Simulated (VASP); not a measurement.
# YIr2 (Fd-3m) in VASP: further runs

The runs below take YIr2 through single point, with PBEsol.

Program: VASP 6.6.1. These are calculated values, not measurements. Logs are shortened: lines on timing, memory, paths and dates and some standing lists are left out, and cuts for length are marked.

### 1 The cell of the first run

The structure is cubic, space group Fd-3m (No. 227). The conventional cell has a = 7.512 Å, b = 7.512 Å, c = 7.512 Å, α = 90.00°, β = 90.00°, γ = 90.00°. Within 4.1 Å of Y (site symmetry -43m) lie 12 Ir at 3.11 Å and 4 Y at 3.25 Å. Ir (site symmetry -3m) has 6 Ir at 2.66 Å and 6 Y at 3.11 Å within 3.5 Å.

### 2 Single point, PBEsol

Input file INCAR:

```
SYSTEM = YIr2
  PREC = Accurate
  ENCUT = 520
  EDIFF = 1E-6
  ISMEAR = 0
  SIGMA = 0.1
  LREAL = .FALSE.
  LASPH = .TRUE.
  NELM = 60
  ALGO = Fast
  ISIF = 2
  LWAVE = .FALSE.
  LCHARG = .FALSE.
  GGA = PS
  NBANDS = 38
```

Input file KPOINTS:

```
regular mesh
0
G
  4 4 4
  0 0 0
```

Input file POSCAR:

```
YIr2
1.0
    0.0000000000      3.7557901791      3.7557901791
    3.7557901791      0.0000000000      3.7557901791
    3.7557901791      3.7557901791      0.0000000000
Y Ir
2 4
Direct
    0.5000000000      0.5000000000      0.5000000000
    0.7500000000      0.7500000000      0.7500000000
    0.1250000000      0.1250000000      0.1250000000
    0.6250000000      0.1250000000      0.1250000000
    0.1250000000      0.1250000000      0.6250000000
    0.1250000000      0.6250000000      0.1250000000
```

Potentials or basis: VASP PAW PBE potentials, release 64 (Y_sv, Ir).

The run is started by

```
$ cat potpaw_PBE.64/Y_sv/POTCAR potpaw_PBE.64/Ir/POTCAR > POTCAR
$ mpirun -np 1 vasp_std > vasp.out
```

OUTCAR:

```text
SYSTEM = YIr2
   PREC = Accurate
   ENCUT = 520
   EDIFF = 1E-6
   ISMEAR = 0
   LREAL = .FALSE.
   LASPH = .TRUE.
   NELM = 60
   ISIF = 2
   GGA = PS

 ion  position               nearest neighbor table
   1  0.500  0.500  0.500-   3 3.11   5 3.11   6 3.11   3 3.11   4 3.11   5 3.11   3 3.11   4 3.11
                             6 3.11   4 3.11   5 3.11   6 3.11   2 3.25   2 3.25   2 3.25   2 3.25
   2  0.750  0.750  0.750-   4 3.11   5 3.11   6 3.11   3 3.11   4 3.11   6 3.11   3 3.11   4 3.11
                             5 3.11   3 3.11   5 3.11   6 3.11   1 3.25   1 3.25   1 3.25   1 3.25
   3  0.125  0.125  0.125-   4 2.66   5 2.66   6 2.66   5 2.66   6 2.66   4 2.66   1 3.11   2 3.11
                             1 3.11   2 3.11   1 3.11   2 3.11
   4  0.625  0.125  0.125-   3 2.66   5 2.66   6 2.66   3 2.66   5 2.66   6 2.66   2 3.11   1 3.11
                             1 3.11   2 3.11   2 3.11   1 3.11
   5  0.125  0.125  0.625-   3 2.66   3 2.66   4 2.66   6 2.66   6 2.66   4 2.66   1 3.11   2 3.11
                             1 3.11   2 3.11   1 3.11   2 3.11
   6  0.125  0.625  0.125-   3 2.66   5 2.66   3 2.66   4 2.66   5 2.66   4 2.66   2 3.11   1 3.11
                             2 3.11   2 3.11   1 3.11   1 3.11

  LATTYP: Found a face centered cubic cell.
 ALAT       =     7.5115803582

  Lattice vectors:

 A1 = (   0.0000000000,   3.7557901791,   3.7557901791)
 A2 = (   3.7557901791,   0.0000000000,   3.7557901791)
 A3 = (   3.7557901791,   3.7557901791,   0.0000000000)

Analysis of symmetry for initial positions (statically):
=====================================================================
 Subroutine PRICEL returns:
 Original cell was already a primitive cell.

 Routine SETGRP: Setting up the symmetry group for a
 face centered cubic supercell.

 Subroutine GETGRP returns: Found 48 space group operations
 (whereof 24 operations were pure point group operations)
 out of a pool of 48 trial point group operations.

The static configuration has the point symmetry T_d .
 The point group associated with its full space group is O_h .

Analysis of symmetry for dynamics (positions and initial velocities):
=====================================================================
 Subroutine PRICEL returns:
 Original cell was already a primitive cell.

 Routine SETGRP: Setting up the symmetry group for a
 face centered cubic supercell.

 Subroutine GETGRP returns: Found 48 space group operations
 (whereof 24 operations were pure point group operations)
 out of a pool of 48 trial point group operations.

The dynamic configuration has the point symmetry T_d .
 The point group associated with its full space group is O_h .

 Subroutine INISYM returns: Found 48 space group operations
 (whereof 24 operations are pure point group operations),
 and found     1 'primitive' translations

----------------------------------------------------------------------------------------

                                     Primitive cell

  volume of cell :     105.9581

  direct lattice vectors                    reciprocal lattice vectors
     0.000000000  3.755790179  3.755790179    -0.133127778  0.133127778  0.133127778
     3.755790179  0.000000000  3.755790179     0.133127778 -0.133127778  0.133127778
     3.755790179  3.755790179  0.000000000     0.133127778  0.133127778 -0.133127778

  length of vectors
     5.311489409  5.311489409  5.311489409     0.230584075  0.230584075  0.230584075

  position of ions in fractional coordinates (direct lattice)
     0.500000000  0.500000000  0.500000000
     0.750000000  0.750000000  0.750000000
     0.125000000  0.125000000  0.125000000
     0.625000000  0.125000000  0.125000000
     0.125000000  0.125000000  0.625000000
     0.125000000  0.625000000  0.125000000

  ion indices of the primitive-cell ions
   primitive index   ion index
                 1           1
                 2           2
                 3           3
                 4           4
                 5           5
                 6           6

----------------------------------------------------------------------------------------

 KPOINTS: regular mesh

Automatic generation of k-mesh.
 Grid dimensions read from file:
 generate k-points for:    4    4    4

 Generating k-lattice:

  Cartesian coordinates                     Fractional coordinates (reciprocal lattice)
    -0.033281944  0.033281944  0.033281944     0.250000000  0.000000000  0.000000000
     0.033281944 -0.033281944  0.033281944     0.000000000  0.250000000  0.000000000
     0.033281944  0.033281944 -0.033281944     0.000000000  0.000000000  0.250000000

  Length of vectors
     0.057646019  0.057646019  0.057646019

  Shift w.r.t. Gamma in fractional coordinates (k-lattice)
     0.000000000  0.000000000  0.000000000

 Subroutine IBZKPT returns following result:
 ===========================================

 Found      8 irreducible k-points:

 Following reciprocal coordinates:
            Coordinates               Weight
  0.000000  0.000000  0.000000      1.000000
  0.250000  0.000000  0.000000      8.000000
  0.500000  0.000000  0.000000      4.000000
  0.250000  0.250000  0.000000      6.000000
  0.500000  0.250000  0.000000     24.000000
 -0.250000  0.250000  0.000000     12.000000
  0.500000  0.500000  0.000000      3.000000
 -0.250000  0.500000  0.250000      6.000000
   k-points           NKPTS =      8   k-points in BZ     NKDIM =      8   number of bands    NBANDS=     38
   number of dos      NEDOS =    301   number of ions     NIONS =      6
   total plane-waves  NPLWV =  64000
   dimension x,y,z NGX =    40 NGY =   40 NGZ =   40
   dimension x,y,z NGXF=    80 NGYF=   80 NGZF=   80
   ions per type =               2   4
   NGX,Y,Z   is equivalent  to a cutoff of  12.52, 12.52, 12.52 a.u.
   NGXF,Y,Z  is equivalent  to a cutoff of  25.04, 25.04, 25.04 a.u.
 SYSTEM =  YIr2
   PREC   = accura    normal or accurate (medium, high low for compatibility)
   ISTART =      0    job   : 0-new  1-cont  2-samecut
   ICHARG =      2    charge: 1-file 2-atom 10-const
   ISPIN  =      1    spin polarized calculation?
   LNONCOLLINEAR =      F non collinear calculations
   LSORBIT =      F    spin-orbit coupling
   LASPH  =      T    aspherical Exc in radial PAW
   ENCUT  =  520.0 eV  38.22 Ry    6.18 a.u.   9.88  9.88  9.88*2*pi/ulx,y,z
   NELM   =     60;   NELMIN=  2; NELMDL= -5     # of ELM steps
   EDIFF  = 0.1E-05   stopping-criterion for ELM
   LREAL  =      F    real-space projection
   EDIFFG = 0.1E-04   stopping-criterion for IOM
   NSW    =      0    number of steps for IOM
   IBRION =     -1    ionic relax: 0-MD 1-quasi-New 2-CG
   NFREE  =      0    steps in history (QN), initial steepest desc. (CG)
   ISIF   =      2    stress and relaxation
   ISYM   =      2    0-nonsym 1-usesym 2-fastsym
   POTIM  = 0.5000    time-step for ionic-motion
   TEBEG  =    0.0;   TEEND  =   0.0 temperature during run
   PSTRESS=    0.0 pullay stress
   NELECT =      58.0000    total number of electrons
   NUPDOWN=      -1.0000    fix difference up-down
   EMIN   =  10.00;   EMAX   =-10.00  energy-range for DOS
   EFERMI =   0.00;   METHOD = LEGACY
   ISMEAR =     0;   SIGMA  =   0.10  broadening in eV -4-tet -1-fermi 0-gaus
   EFERMI_NEDOS =   21; number of points for ismear=-14 and -15
   IALGO  =     68    algorithm
   IMIX   =      4    mixing-type and parameters
     AMIX     =   0.40;   BMIX     =  1.00
     AMIX_MAG =   1.60;   BMIX_MAG =  1.00
  volume/ion in A,a.u.               =      17.66       119.17
  Fermi-wavevector in a.u.,A,eV,Ry     =   1.339182  2.530686 24.400792  1.793408
  Thomas-Fermi vector in A             =   2.467594
   LORBIT       =      0    0 simple, 1 ext, 2 COOP (PROOUT), +10 PAW based schemes
   GGA     = PS    functional components
   LHFCALC =     F    Hartree Fock is set to
   AEXX    =    0.0000 exact exchange contribution
   IVDW    =     0    specifies the selected vdW correction
   LEPSILON=     F    determine dielectric tensor
   LRPA    =     F    only Hartree local field effects (RPA)
 non-spin polarized calculation
 RMM-DIIS sequential band-by-band and
 Gauss-broadening in eV      SIGMA  =   0.10
  energy-cutoff  :      520.00
  volume of cell :      105.96
 maximum number of plane-waves:      2884
   NGX = 19   NGY = 19   NGZ = 19

 number of electron      58.0000000 magnetization

 Free energy of the ion-electron system (eV)
  ---------------------------------------------------
  ext. energy  EPLUGINS =         0.00000000
  ---------------------------------------------------
  free energy    TOTEN  =       -57.70529256 eV

  energy without entropy =      -57.67554720  energy(sigma->0) =      -57.69041988

 E-fermi :   7.1533     XC(G=0): -12.5557

 val. band max:        7.1518230600   @ k =   0.0000   0.0000   0.0000
 cond. band min:       7.1687085774   @ k =  -0.2500   0.5000   0.2500
 fundamental gap:      0.0168855174
 Fermi energy:         7.1533250185

 k-point     1 :       0.0000    0.0000    0.0000
  band No.  band energies     occupation
      1     -34.9652      2.00000
      2     -34.8193      2.00000
      3     -15.2078      2.00000
      4     -15.2078      2.00000
      5     -15.2078      2.00000
      6     -14.8116      2.00000
[... 30 lines left out ...]
     37       9.9588      0.00000
     38       9.9588      0.00000

 k-point     2 :       0.2500    0.0000    0.0000
  band No.  band energies     occupation
      1     -34.9493      2.00000
      2     -34.8347      2.00000
      3     -15.2237      2.00000
      4     -15.2237      2.00000
      5     -15.2031      2.00000
      6     -14.8292      2.00000
[... 30 lines left out ...]
     37       9.9955      0.00000
     38      10.8413      0.00000

 k-point     3 :       0.5000    0.0000    0.0000
  band No.  band energies     occupation
      1     -34.9275      2.00000
      2     -34.8562      2.00000
      3     -15.2379      2.00000
      4     -15.2379      2.00000
      5     -15.2248      2.00000
      6     -14.8172      2.00000
[... 30 lines left out ...]
     37      10.2822      0.00000
     38      10.2822      0.00000

 k-point     4 :       0.2500    0.2500    0.0000
  band No.  band energies     occupation
      1     -34.9432      2.00000
      2     -34.8408      2.00000
      3     -15.2486      2.00000
      4     -15.2486      2.00000
      5     -15.1409      2.00000
      6     -14.8896      2.00000
[... 30 lines left out ...]
     37      10.3086      0.00000
     38      11.3668      0.00000

 k-point     5 :       0.5000    0.2500    0.0000
  band No.  band energies     occupation
      1     -34.9171      2.00000
      2     -34.8665      2.00000
      3     -15.2960      2.00000
      4     -15.2633      2.00000
      5     -15.1044      2.00000
      6     -14.9230      2.00000
[... 30 lines left out ...]
     37      10.5345      0.00000
     38      11.2710      0.00000

 k-point     6 :      -0.2500    0.2500    0.0000
  band No.  band energies     occupation
      1     -34.9278      2.00000
      2     -34.8559      2.00000
      3     -15.2931      2.00000
      4     -15.2401      2.00000
      5     -15.1370      2.00000
      6     -14.8887      2.00000
[... 30 lines left out ...]
     37      10.0276      0.00000
     38      11.5270      0.00000

 k-point     7 :       0.5000    0.5000    0.0000
  band No.  band energies     occupation
      1     -34.8917      2.00000
      2     -34.8917      2.00000
      3     -15.2868      2.00000
      4     -15.2868      2.00000
      5     -15.0193      2.00000
      6     -15.0193      2.00000
[... 30 lines left out ...]
     37      10.9490      0.00000
     38      10.9491      0.00000

 k-point     8 :      -0.2500    0.5000    0.2500
  band No.  band energies     occupation
      1     -34.8917      2.00000
      2     -34.8917      2.00000
      3     -15.2969      2.00000
      4     -15.2969      2.00000
      5     -15.0112      2.00000
      6     -15.0112      2.00000
[... 30 lines left out ...]
     37      11.2566      0.00000
     38      11.2581      0.00000

------------------------ aborting loop because EDIFF is reached ----------------------------------------

  FORCE on cell =-STRESS in cart. coord.  units (eV):
  Direction    XX          YY          ZZ          XY          YZ          ZX
  --------------------------------------------------------------------------------------
  -------------------------------------------------------------------------------------
  Total       -0.8375614     -0.8375614     -0.8375614      0.0000000      0.0000000      0.0000000
  in kB      -12.6646531    -12.6646531    -12.6646531      0.0000000      0.0000000      0.0000000
  external PRESSURE =     -12.6646531 kB  Pullay stress =       0.0000000 kB

 VOLUME and BASIS-vectors are now :
 -----------------------------------------------------------------------------
  energy-cutoff  :      520.00
  volume of cell :      105.96
      direct lattice vectors                 reciprocal lattice vectors
     0.000000000  3.755790179  3.755790179    -0.133127778  0.133127778  0.133127778
     3.755790179  0.000000000  3.755790179     0.133127778 -0.133127778  0.133127778
     3.755790179  3.755790179  0.000000000     0.133127778  0.133127778 -0.133127778

 POSITION                                       TOTAL-FORCE (eV/Angst)
 -----------------------------------------------------------------------------------
      3.75579      3.75579      3.75579         0.000000      0.000000      0.000000
      5.63369      5.63369      5.63369        -0.000000     -0.000000     -0.000000
      0.93895      0.93895      0.93895         0.000000     -0.000000      0.000000
      0.93895      2.81684      2.81684         0.000000     -0.000000      0.000000
      2.81684      2.81684      0.93895         0.000000     -0.000000      0.000000
      2.81684      0.93895      2.81684         0.000000     -0.000000      0.000000
 -----------------------------------------------------------------------------------
    total drift:                               -0.000000     -0.000000      0.000000

  FREE ENERGIE OF THE ION-ELECTRON SYSTEM (eV)
  ---------------------------------------------------
  free  energy   TOTEN  =       -57.7052925589 eV

  energy  without entropy=      -57.6755472038  energy(sigma->0) =      -57.69041988
```

Run time: 2.5 min. Hardware: 1 thread of Intel Xeon 8259CL, shared host; peak memory 0.26 GiB.

What came out:

```yaml
Free_energy: -57.7053 eV
Pressure: -1.3 GPa
Band_gap_on_the_k_mesh: zero (bands 29 and 30 overlap by 0.56 eV)
```

Levels at points of the mesh, in eV from the Fermi level:
| k point | band 27 | band 28 | band 29 | band 30 | band 31 | band 32 |
| --- | --- | --- | --- | --- | --- | --- |
| (0.00, 0.00, 0.00) | -0.64 | -0.64 | 0.00 | 0.00 | 0.00 | 1.06 |
| (0.50, 0.00, 0.00) | -0.79 | -0.30 | -0.30 | 1.08 | 1.08 | 1.10 |
| (0.50, 0.50, 0.00) | -0.66 | -0.66 | -0.55 | -0.55 | 0.61 | 0.61 |

Caveat: the k points lie up to 0.36 Å⁻¹ apart, too coarse for converged energies and pressures of a metal; the PAW data sets were made with another functional, which shifts forces and pressure a little; spin-orbit coupling is left out, which moves the levels of the heavy elements.

### 3 Single point, PBEsol

This run uses another cell than the first one, of 17.53 Å³/atom.

Input file INCAR:

```
PREC = Accurate
ENCUT = 520
EDIFF = 1E-6
ISMEAR = 0
SIGMA = 0.1
LREAL = False
LASPH = True
NELM = 80
ALGO = Fast
ISIF = 2
LWAVE = False
LCHARG = True
GGA = PS
LELF = True
LVHAR = True
NBANDS = 38
```

Input file KPOINTS:

```
Automatic mesh
0
Gamma
  8 8 8
```

POSCAR: that of step 2 with these lines changed.

```diff
@@ -2,5 +2,5 @@
 1.0
-    0.0000000000      3.7557901791      3.7557901791
-    3.7557901791      0.0000000000      3.7557901791
-    3.7557901791      3.7557901791      0.0000000000
+    0.0000000000      3.7468471325      3.7468471325
+    3.7468471325      0.0000000000      3.7468471325
+    3.7468471325      3.7468471325      0.0000000000
 Y Ir
```

Potentials or basis: VASP PAW PBE potentials, release 64 (Y_sv, Ir).

The run is started by

```
$ cat potpaw_PBE.64/Y_sv/POTCAR potpaw_PBE.64/Ir/POTCAR > POTCAR
$ mpirun -np 1 vasp_std > vasp.out
```

It took 7.2 min on 1 thread of Intel Xeon 8259CL, shared host; peak memory 0.32 GiB.

Results (log left out):

```yaml
Free_energy: -57.7400 eV
Pressure: 0.1 GPa
Band_gap_on_the_k_mesh: zero (bands 29 and 30 overlap by 0.57 eV)
```

Levels at points of the mesh, in eV from the Fermi level:
```tsv
k point	band 26	band 27	band 28	band 29	band 30	band 31	band 32	band 33
(0.00, 0.00, 0.00)	-0.62	-0.61	-0.61	0.02	0.02	0.02	1.11	2.36
(0.50, 0.00, 0.00)	-0.80	-0.76	-0.26	-0.26	1.10	1.10	1.14	1.67
(0.50, 0.50, 0.00)	-2.48	-0.62	-0.62	-0.51	-0.51	0.64	0.64	2.57
```

Caveat: the PAW data sets were made with another functional, which shifts forces and pressure a little; spin-orbit coupling is left out, which moves the levels of the heavy elements.

The gap in the log of VASP goes by the Fermi energy; the results here count the filled bands.